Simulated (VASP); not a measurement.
# MgSc in VASP: notebook, part 2 of 2

VASP 6.6.1. Earlier steps stand in the parts before.

**3. Single point, r2SCAN**

Input file POSCAR:

```
MgSc
1.0
    3.5964512400      0.0000000000      0.0000000000
    0.0000000000      3.5964512400      0.0000000000
    0.0000000000      0.0000000000      3.5964512400
Mg Sc
1 1
Direct
    0.0000000000      0.0000000000      0.0000000000
    0.5000000000      0.5050000000      0.5000000000
```

Input file INCAR.step1:

```
  PREC = Accurate
  ENCUT = 520
  ISMEAR = 1
  SIGMA = 0.1
  LREAL = F
  LASPH = T
  NELM = 100
  NBANDS = 14
  GGA = PE
  ALGO = Normal
  EDIFF = 1E-4
  LWAVE = T
  LCHARG = F
```

Input file INCAR.step2:

```
  PREC = Accurate
  ENCUT = 520
  EDIFF = 1E-7
  ISMEAR = 1
  SIGMA = 0.1
  LREAL = F
  LASPH = T
  NELM = 100
  ALGO = Normal
  ISIF = 2
  LWAVE = F
  LCHARG = F
  METAGGA = R2SCAN
  LMIXTAU = T
  NBANDS = 14
  ISTART = 1
```

Input file KPOINTS:

```
regular mesh
0
Gamma
  5 5 5
```

Potentials or basis: VASP PAW PBE potentials, release 64 (Mg, Sc_sv).

The run is started by

```bash
$ cat potpaw_PBE.64/Mg/POTCAR potpaw_PBE.64/Sc_sv/POTCAR > POTCAR
$ cp INCAR.step1 INCAR
$ mpirun -np 1 vasp_std > vasp.out
$ cp INCAR.step2 INCAR
$ mpirun -np 1 vasp_std > vasp.out
```

OUTCAR:

```text
PREC = Accurate
   ENCUT = 520
   EDIFF = 1E-7
   ISMEAR = 1
   LREAL = F
   LASPH = T
   NELM = 100
   ISIF = 2
   METAGGA = R2SCAN
   ISTART = 1

 ion  position               nearest neighbor table
   1  0.000  0.000  0.000-   2 3.10   2 3.10   2 3.10   2 3.10   2 3.13   2 3.13   2 3.13   2 3.13

   2  0.500  0.505  0.500-   1 3.10   1 3.10   1 3.10   1 3.10   1 3.13   1 3.13   1 3.13   1 3.13

  LATTYP: Found a simple cubic cell.
 ALAT       =     3.5964512400
[... 486 lines left out ...]
     14      10.4320      0.00000

------------------------ aborting loop because EDIFF is reached ----------------------------------------

  FORCE on cell =-STRESS in cart. coord.  units (eV):
  Direction    XX          YY          ZZ          XY          YZ          ZX
  --------------------------------------------------------------------------------------
  -------------------------------------------------------------------------------------
  Total       -0.0121402     -0.0117503     -0.0121402      0.0000000      0.0000000      0.0000000
  in kB       -0.4181313     -0.4047035     -0.4181313      0.0000000      0.0000000      0.0000000
  external PRESSURE =      -0.4136553 kB  Pullay stress =       0.0000000 kB

 VOLUME and BASIS-vectors are now :
 -----------------------------------------------------------------------------
  energy-cutoff  :      520.00
  volume of cell :       46.52
      direct lattice vectors                 reciprocal lattice vectors
     3.596451240  0.000000000  0.000000000     0.278051872  0.000000000  0.000000000
     0.000000000  3.596451240  0.000000000     0.000000000  0.278051872  0.000000000
     0.000000000  0.000000000  3.596451240     0.000000000  0.000000000  0.278051872

 POSITION                                       TOTAL-FORCE (eV/Angst)
 -----------------------------------------------------------------------------------
      0.00000      0.00000      0.00000         0.000000      0.075368     -0.000000
      1.79823      1.81621      1.79823        -0.000000     -0.075368      0.000000
 -----------------------------------------------------------------------------------
    total drift:                                0.000000      0.000800      0.000001

  FREE ENERGIE OF THE ION-ELECTRON SYSTEM (eV)
  ---------------------------------------------------
  free  energy   TOTEN  =       -15.6647728804 eV

  energy  without entropy=      -15.6645095160  energy(sigma->0) =      -15.66468509
```

OUTCAR.step1:

```text
PREC = Accurate
   ENCUT = 520
   ISMEAR = 1
   LREAL = F
   LASPH = T
[... 519 lines left out ...]
 -----------------------------------------------------------------------------------
      0.00000      0.00000      0.00000        -0.000000      0.069421      0.000000
      1.79823      1.81621      1.79823         0.000000     -0.069421     -0.000000
 -----------------------------------------------------------------------------------
    total drift:                                0.000000      0.000194      0.000001

  FREE ENERGIE OF THE ION-ELECTRON SYSTEM (eV)
  ---------------------------------------------------
  free  energy   TOTEN  =        -7.8688040142 eV

  energy  without entropy=       -7.8688509453  energy(sigma->0) =       -7.86881966
```

It took 23 s on 1 thread of Intel Xeon 6975P-C (Granite Rapids), shared host; peak memory 0.16 GiB.

Results:

* Free energy: -15.6648 eV
* Pressure: 0.0 GPa
* Largest force: 0.075 eV/Å

Forces on the atoms (eV/Å):
```
Mg   0.000  0.075  0.000
Sc   0.000 -0.075  0.000
```

Levels at points of the mesh, in eV from the Fermi level:
| k point | band 2 | band 3 | band 4 | band 5 | band 6 | band 7 | band 8 | band 9 | band 10 | band 11 |
| --- | --- | --- | --- | --- | --- | --- | --- | --- | --- | --- |
| (0.00, 0.00, 0.00) | -29.57 | -29.57 | -29.57 | -6.34 | -0.07 | -0.07 | 2.66 | 2.66 | 2.66 | 5.48 |

Caveat: the PAW data sets were made with another functional, which shifts forces and pressure a little.

**4. Single point, r2SCAN**

Changes to POSCAR since step 3:

```diff
@@ -9,2 +9,2 @@
     0.0000000000      0.0000000000      0.0000000000
-    0.5000000000      0.5050000000      0.5000000000
+    0.5000000000      0.5100000000      0.5000000000
```

Input file INCAR.step1:

```
SYSTEM = MgSc
PREC = Accurate
ENCUT = 520
ISMEAR = 1
SIGMA = 0.1
LREAL = .FALSE.
LASPH = .TRUE.
NELM = 60
NBANDS = 14
GGA = PE
ALGO = Normal
EDIFF = 1E-4
LWAVE = .TRUE.
LCHARG = .FALSE.
```

Input file INCAR.step2:

```
SYSTEM = MgSc
PREC = Accurate
ENCUT = 520
EDIFF = 1E-6
ISMEAR = 1
SIGMA = 0.1
LREAL = .FALSE.
LASPH = .TRUE.
NELM = 60
ALGO = Normal
ISIF = 2
LWAVE = .FALSE.
LCHARG = .FALSE.
METAGGA = R2SCAN
LMIXTAU = .TRUE.
NBANDS = 14
ISTART = 1
```

Input file KPOINTS:

```
Automatic mesh
0
G
  5 5 5
  0 0 0
```

Potentials or basis: VASP PAW PBE potentials, release 64 (Mg, Sc_sv).

The run is started by

```bash
$ cat potpaw_PBE.64/Mg/POTCAR potpaw_PBE.64/Sc_sv/POTCAR > POTCAR
$ cp INCAR.step1 INCAR
$ mpirun -np 1 vasp_std > vasp.out
$ cp INCAR.step2 INCAR
$ mpirun -np 1 vasp_std > vasp.out
```

OUTCAR:

```text
SYSTEM = MgSc
   PREC = Accurate
   ENCUT = 520
   EDIFF = 1E-6
   ISMEAR = 1
   LREAL = .FALSE.
   LASPH = .TRUE.
   NELM = 60
   ISIF = 2
   METAGGA = R2SCAN
   ISTART = 1

 ion  position               nearest neighbor table
   1  0.000  0.000  0.000-   2 3.09   2 3.09   2 3.09   2 3.09   2 3.14   2 3.14   2 3.14   2 3.14

   2  0.500  0.510  0.500-   1 3.09   1 3.09   1 3.09   1 3.09   1 3.14   1 3.14   1 3.14   1 3.14

  LATTYP: Found a simple cubic cell.
 ALAT       =     3.5964512400

  Lattice vectors:

 A1 = (   3.5964512400,   0.0000000000,   0.0000000000)
 A2 = (   0.0000000000,   3.5964512400,   0.0000000000)
 A3 = (   0.0000000000,   0.0000000000,   3.5964512400)

Analysis of symmetry for initial positions (statically):
=====================================================================
 Subroutine PRICEL returns:
 Original cell was already a primitive cell.

 Routine SETGRP: Setting up the symmetry group for a
 simple cubic supercell.

 Subroutine GETGRP returns: Found  8 space group operations
 (whereof  8 operations were pure point group operations)
 out of a pool of 48 trial point group operations.

[... 170 lines left out ...]
      6       3.0547      1.91182
      7       3.0551      1.90852
      8       5.7803      0.00000
      9       5.7803      0.00000
     10       5.7803      0.00000
     11       8.6033      0.00000
     12       8.6033      0.00000
     13       8.6043      0.00000
     14      11.9094      0.00000
[... 275 lines left out ...]
      1     -48.8279      2.00000
      2     -26.5071      2.00000
      3     -26.5064      2.00000
      4     -26.5064      2.00000
      5       1.5050      2.00000
      6       2.3567      2.00000
      7       2.3569      2.00000
      8       5.0157     -0.00000
      9       5.2682      0.00000
     10       5.2686      0.00000
     11       7.3920      0.00000
     12       7.3925      0.00000
     13       7.6142      0.00000
     14      10.4330      0.00000

------------------------ aborting loop because EDIFF is reached ----------------------------------------

  FORCE on cell =-STRESS in cart. coord.  units (eV):
  Direction    XX          YY          ZZ          XY          YZ          ZX
  --------------------------------------------------------------------------------------
  -------------------------------------------------------------------------------------
  Total       -0.0090128     -0.0125538     -0.0090128     -0.0000000      0.0000000     -0.0000000
  in kB       -0.3104179     -0.4323767     -0.3104179     -0.0000000      0.0000000     -0.0000000
  external PRESSURE =      -0.3510708 kB  Pullay stress =       0.0000000 kB

 VOLUME and BASIS-vectors are now :
 -----------------------------------------------------------------------------
  energy-cutoff  :      520.00
  volume of cell :       46.52
      direct lattice vectors                 reciprocal lattice vectors
     3.596451240  0.000000000  0.000000000     0.278051872  0.000000000  0.000000000
     0.000000000  3.596451240  0.000000000     0.000000000  0.278051872  0.000000000
     0.000000000  0.000000000  3.596451240     0.000000000  0.000000000  0.278051872

 POSITION                                       TOTAL-FORCE (eV/Angst)
 -----------------------------------------------------------------------------------
      0.00000      0.00000      0.00000        -0.000000      0.151620      0.000000
      1.79823      1.83419      1.79823         0.000000     -0.151620     -0.000000
 -----------------------------------------------------------------------------------
    total drift:                                0.000000     -0.000271     -0.000000

  FREE ENERGIE OF THE ION-ELECTRON SYSTEM (eV)
  ---------------------------------------------------
  free  energy   TOTEN  =       -15.6627350031 eV

  energy  without entropy=      -15.6624734795  energy(sigma->0) =      -15.66264783
```

OUTCAR.step1:

```text
SYSTEM = MgSc
   PREC = Accurate
   ENCUT = 520
   ISMEAR = 1
   LREAL = .FALSE.
   LASPH = .TRUE.
[... 520 lines left out ...]
      0.00000      0.00000      0.00000        -0.000000      0.139006      0.000000
      1.79823      1.83419      1.79823         0.000000     -0.139006     -0.000000
 -----------------------------------------------------------------------------------
    total drift:                                0.000000      0.000016     -0.000000

  FREE ENERGIE OF THE ION-ELECTRON SYSTEM (eV)
  ---------------------------------------------------
  free  energy   TOTEN  =        -7.8669299526 eV

  energy  without entropy=       -7.8669741048  energy(sigma->0) =       -7.86694467
```

OSZICAR.step1:

```text
N       E                     dE             d eps       ncg     rms          rms(c)
DAV:   1     0.125651594254E+03    0.12565E+03   -0.62160E+03   520   0.824E+02
DAV:   2    -0.613563130277E+01   -0.13179E+03   -0.12889E+03   504   0.293E+02
DAV:   3    -0.894491232971E+01   -0.28093E+01   -0.27666E+01   748   0.561E+01
DAV:   4    -0.898965804248E+01   -0.44746E-01   -0.44677E-01   586   0.574E+00
DAV:   5    -0.899084757590E+01   -0.11895E-02   -0.11895E-02   752   0.932E-01    0.544E+00
DAV:   6    -0.791599263493E+01    0.10749E+01   -0.18420E+00   778   0.175E+01    0.125E+00
DAV:   7    -0.787622042867E+01    0.39772E-01   -0.10903E-01   840   0.313E+00    0.683E-01
DAV:   8    -0.786896134404E+01    0.72591E-02   -0.24601E-02   728   0.213E+00    0.273E-01
DAV:   9    -0.786714309988E+01    0.18182E-02   -0.76632E-03   766   0.125E+00    0.732E-02
DAV:  10    -0.786697392653E+01    0.16917E-03   -0.10443E-03   742   0.384E-01    0.369E-02
DAV:  11    -0.786692995259E+01    0.43974E-04   -0.15142E-04   696   0.178E-01
   1 F= -.78669300E+01 E0= -.78669447E+01  d E =0.441522E-04
```

Run time: 21 s. Hardware: 1 thread of Intel Xeon 6975P-C (Granite Rapids), shared host; peak memory 0.16 GiB.

What came out:

* Free energy: -15.6627 eV
* Pressure: 0.0 GPa
* Largest force: 0.152 eV/Å

Forces on the atoms (eV/Å):
```
Mg   0.000  0.152  0.000
Sc   0.000 -0.152  0.000
```

Caveat: the PAW data sets were made with another functional, which shifts forces and pressure a little.

**5. Single point, r2SCAN**

Changes to POSCAR since step 4:

```diff
@@ -9,2 +9,2 @@
     0.0000000000      0.0000000000      0.0000000000
-    0.5000000000      0.5100000000      0.5000000000
+    0.5000000000      0.5150000000      0.5000000000
```

Input file INCAR.step1:

```
ALGO     = Normal         # electronic algorithm
EDIFF    = 1E-4           # SCF threshold, eV
ENCUT    = 520            # plane-wave cutoff, eV
GGA      = PE             # functional
ISMEAR   = 1              # smearing method
LASPH    = T              # aspherical terms in the spheres
LCHARG   = F              # write CHGCAR
LREAL    = F              # projectors in reciprocal space
LWAVE    = T              # write WAVECAR
NBANDS   = 14             # bands
NELM     = 80             # most SCF steps
PREC     = Accurate       # precision mode
SIGMA    = 0.1            # smearing width, eV
```

Input file INCAR.step2:

```
ALGO     = Normal         # electronic algorithm
EDIFF    = 1E-6           # SCF threshold, eV
ENCUT    = 520            # plane-wave cutoff, eV
ISIF     = 2              # what is computed and relaxed
ISMEAR   = 1              # smearing method
ISTART   = 1            
LASPH    = T              # aspherical terms in the spheres
LCHARG   = T              # write CHGCAR
LELF     = T              # ELF
LMIXTAU  = T            
LREAL    = F              # projectors in reciprocal space
LVHAR    = T            
LWAVE    = F              # write WAVECAR
METAGGA  = R2SCAN         # meta-GGA
NBANDS   = 14             # bands
NELM     = 80             # most SCF steps
PREC     = Accurate       # precision mode
SIGMA    = 0.1            # smearing width, eV
```

Input file KPOINTS:

```
k-points
0
Gamma
  5 5 5
```

Potentials or basis: VASP PAW PBE potentials, release 64 (Mg, Sc_sv).

The run is started by

```bash
$ cat potpaw_PBE.64/Mg/POTCAR potpaw_PBE.64/Sc_sv/POTCAR > POTCAR
$ cp INCAR.step1 INCAR
$ mpirun -np 1 vasp_std > vasp.out
$ cp INCAR.step2 INCAR
$ mpirun -np 1 vasp_std > vasp.out
```

OUTCAR:

```text
EDIFF = 1E-6
   ENCUT = 520
   ISIF = 2
   ISMEAR = 1
   ISTART = 1
   LASPH = T
   LREAL = F
   METAGGA = R2SCAN
   NELM = 80
   PREC = Accurate

 ion  position               nearest neighbor table
   1  0.000  0.000  0.000-   2 3.08   2 3.08   2 3.08   2 3.08   2 3.15   2 3.15   2 3.15   2 3.15

   2  0.500  0.515  0.500-   1 3.08   1 3.08   1 3.08   1 3.08   1 3.15   1 3.15   1 3.15   1 3.15

  LATTYP: Found a simple cubic cell.
 ALAT       =     3.5964512400

  Lattice vectors:

 A1 = (   3.5964512400,   0.0000000000,   0.0000000000)
 A2 = (   0.0000000000,   3.5964512400,   0.0000000000)
 A3 = (   0.0000000000,   0.0000000000,   3.5964512400)

Analysis of symmetry for initial positions (statically):
=====================================================================
 Subroutine PRICEL returns:
 Original cell was already a primitive cell.

 Routine SETGRP: Setting up the symmetry group for a
 simple cubic supercell.

 Subroutine GETGRP returns: Found  8 space group operations
 (whereof  8 operations were pure point group operations)
 out of a pool of 48 trial point group operations.

[... 169 lines left out ...]
      5      -3.2153      2.00000
      6       3.0538      1.91474
      7       3.0545      1.90922
      8       5.7797      0.00000
      9       5.7801      0.00000
     10       5.7801      0.00000
     11       8.6039      0.00000
     12       8.6039      0.00000
     13       8.6062      0.00000
     14      11.9103      0.00000
[... 275 lines left out ...]
      1     -48.8276      2.00000
      2     -26.5071      2.00000
      3     -26.5064      2.00000
      4     -26.5062      2.00000
      5       1.5051      2.00000
      6       2.3566      2.00000
      7       2.3572      2.00000
      8       5.0153     -0.00000
      9       5.2677      0.00000
     10       5.2685      0.00000
     11       7.3909      0.00000
     12       7.3923      0.00000
     13       7.6144      0.00000
     14      10.4349      0.00000

------------------------ aborting loop because EDIFF is reached ----------------------------------------

  FORCE on cell =-STRESS in cart. coord.  units (eV):
  Direction    XX          YY          ZZ          XY          YZ          ZX
  --------------------------------------------------------------------------------------
  -------------------------------------------------------------------------------------
  Total        0.0008681     -0.0145424      0.0008681     -0.0000000      0.0000000      0.0000000
  in kB        0.0299005     -0.5008693      0.0299005     -0.0000000      0.0000000      0.0000000
  external PRESSURE =      -0.1470228 kB  Pullay stress =       0.0000000 kB

 VOLUME and BASIS-vectors are now :
 -----------------------------------------------------------------------------
  energy-cutoff  :      520.00
  volume of cell :       46.52
      direct lattice vectors                 reciprocal lattice vectors
     3.596451240  0.000000000  0.000000000     0.278051872  0.000000000  0.000000000
     0.000000000  3.596451240  0.000000000     0.000000000  0.278051872  0.000000000
     0.000000000  0.000000000  3.596451240     0.000000000  0.000000000  0.278051872

 POSITION                                       TOTAL-FORCE (eV/Angst)
 -----------------------------------------------------------------------------------
      0.00000      0.00000      0.00000         0.000000      0.227524     -0.000000
      1.79823      1.85217      1.79823         0.000000     -0.227524      0.000000
 -----------------------------------------------------------------------------------
    total drift:                                0.000000     -0.000801     -0.000000

  FREE ENERGIE OF THE ION-ELECTRON SYSTEM (eV)
  ---------------------------------------------------
  free  energy   TOTEN  =       -15.6593183933 eV

  energy  without entropy=      -15.6590610387  energy(sigma->0) =      -15.65923261
```

It took 21 s on 1 thread of Intel Xeon 6975P-C (Granite Rapids), shared host; peak memory 0.16 GiB.

What came out:

```yaml
Free_energy: -15.6593 eV
Pressure: 0.0 GPa
Largest_force: 0.228 eV/Å
```

Forces on the atoms (eV/Å):
```
Mg   0.000  0.228  0.000
Sc   0.000 -0.228  0.000
```

Caveat: the PAW data sets were made with another functional, which shifts forces and pressure a little.
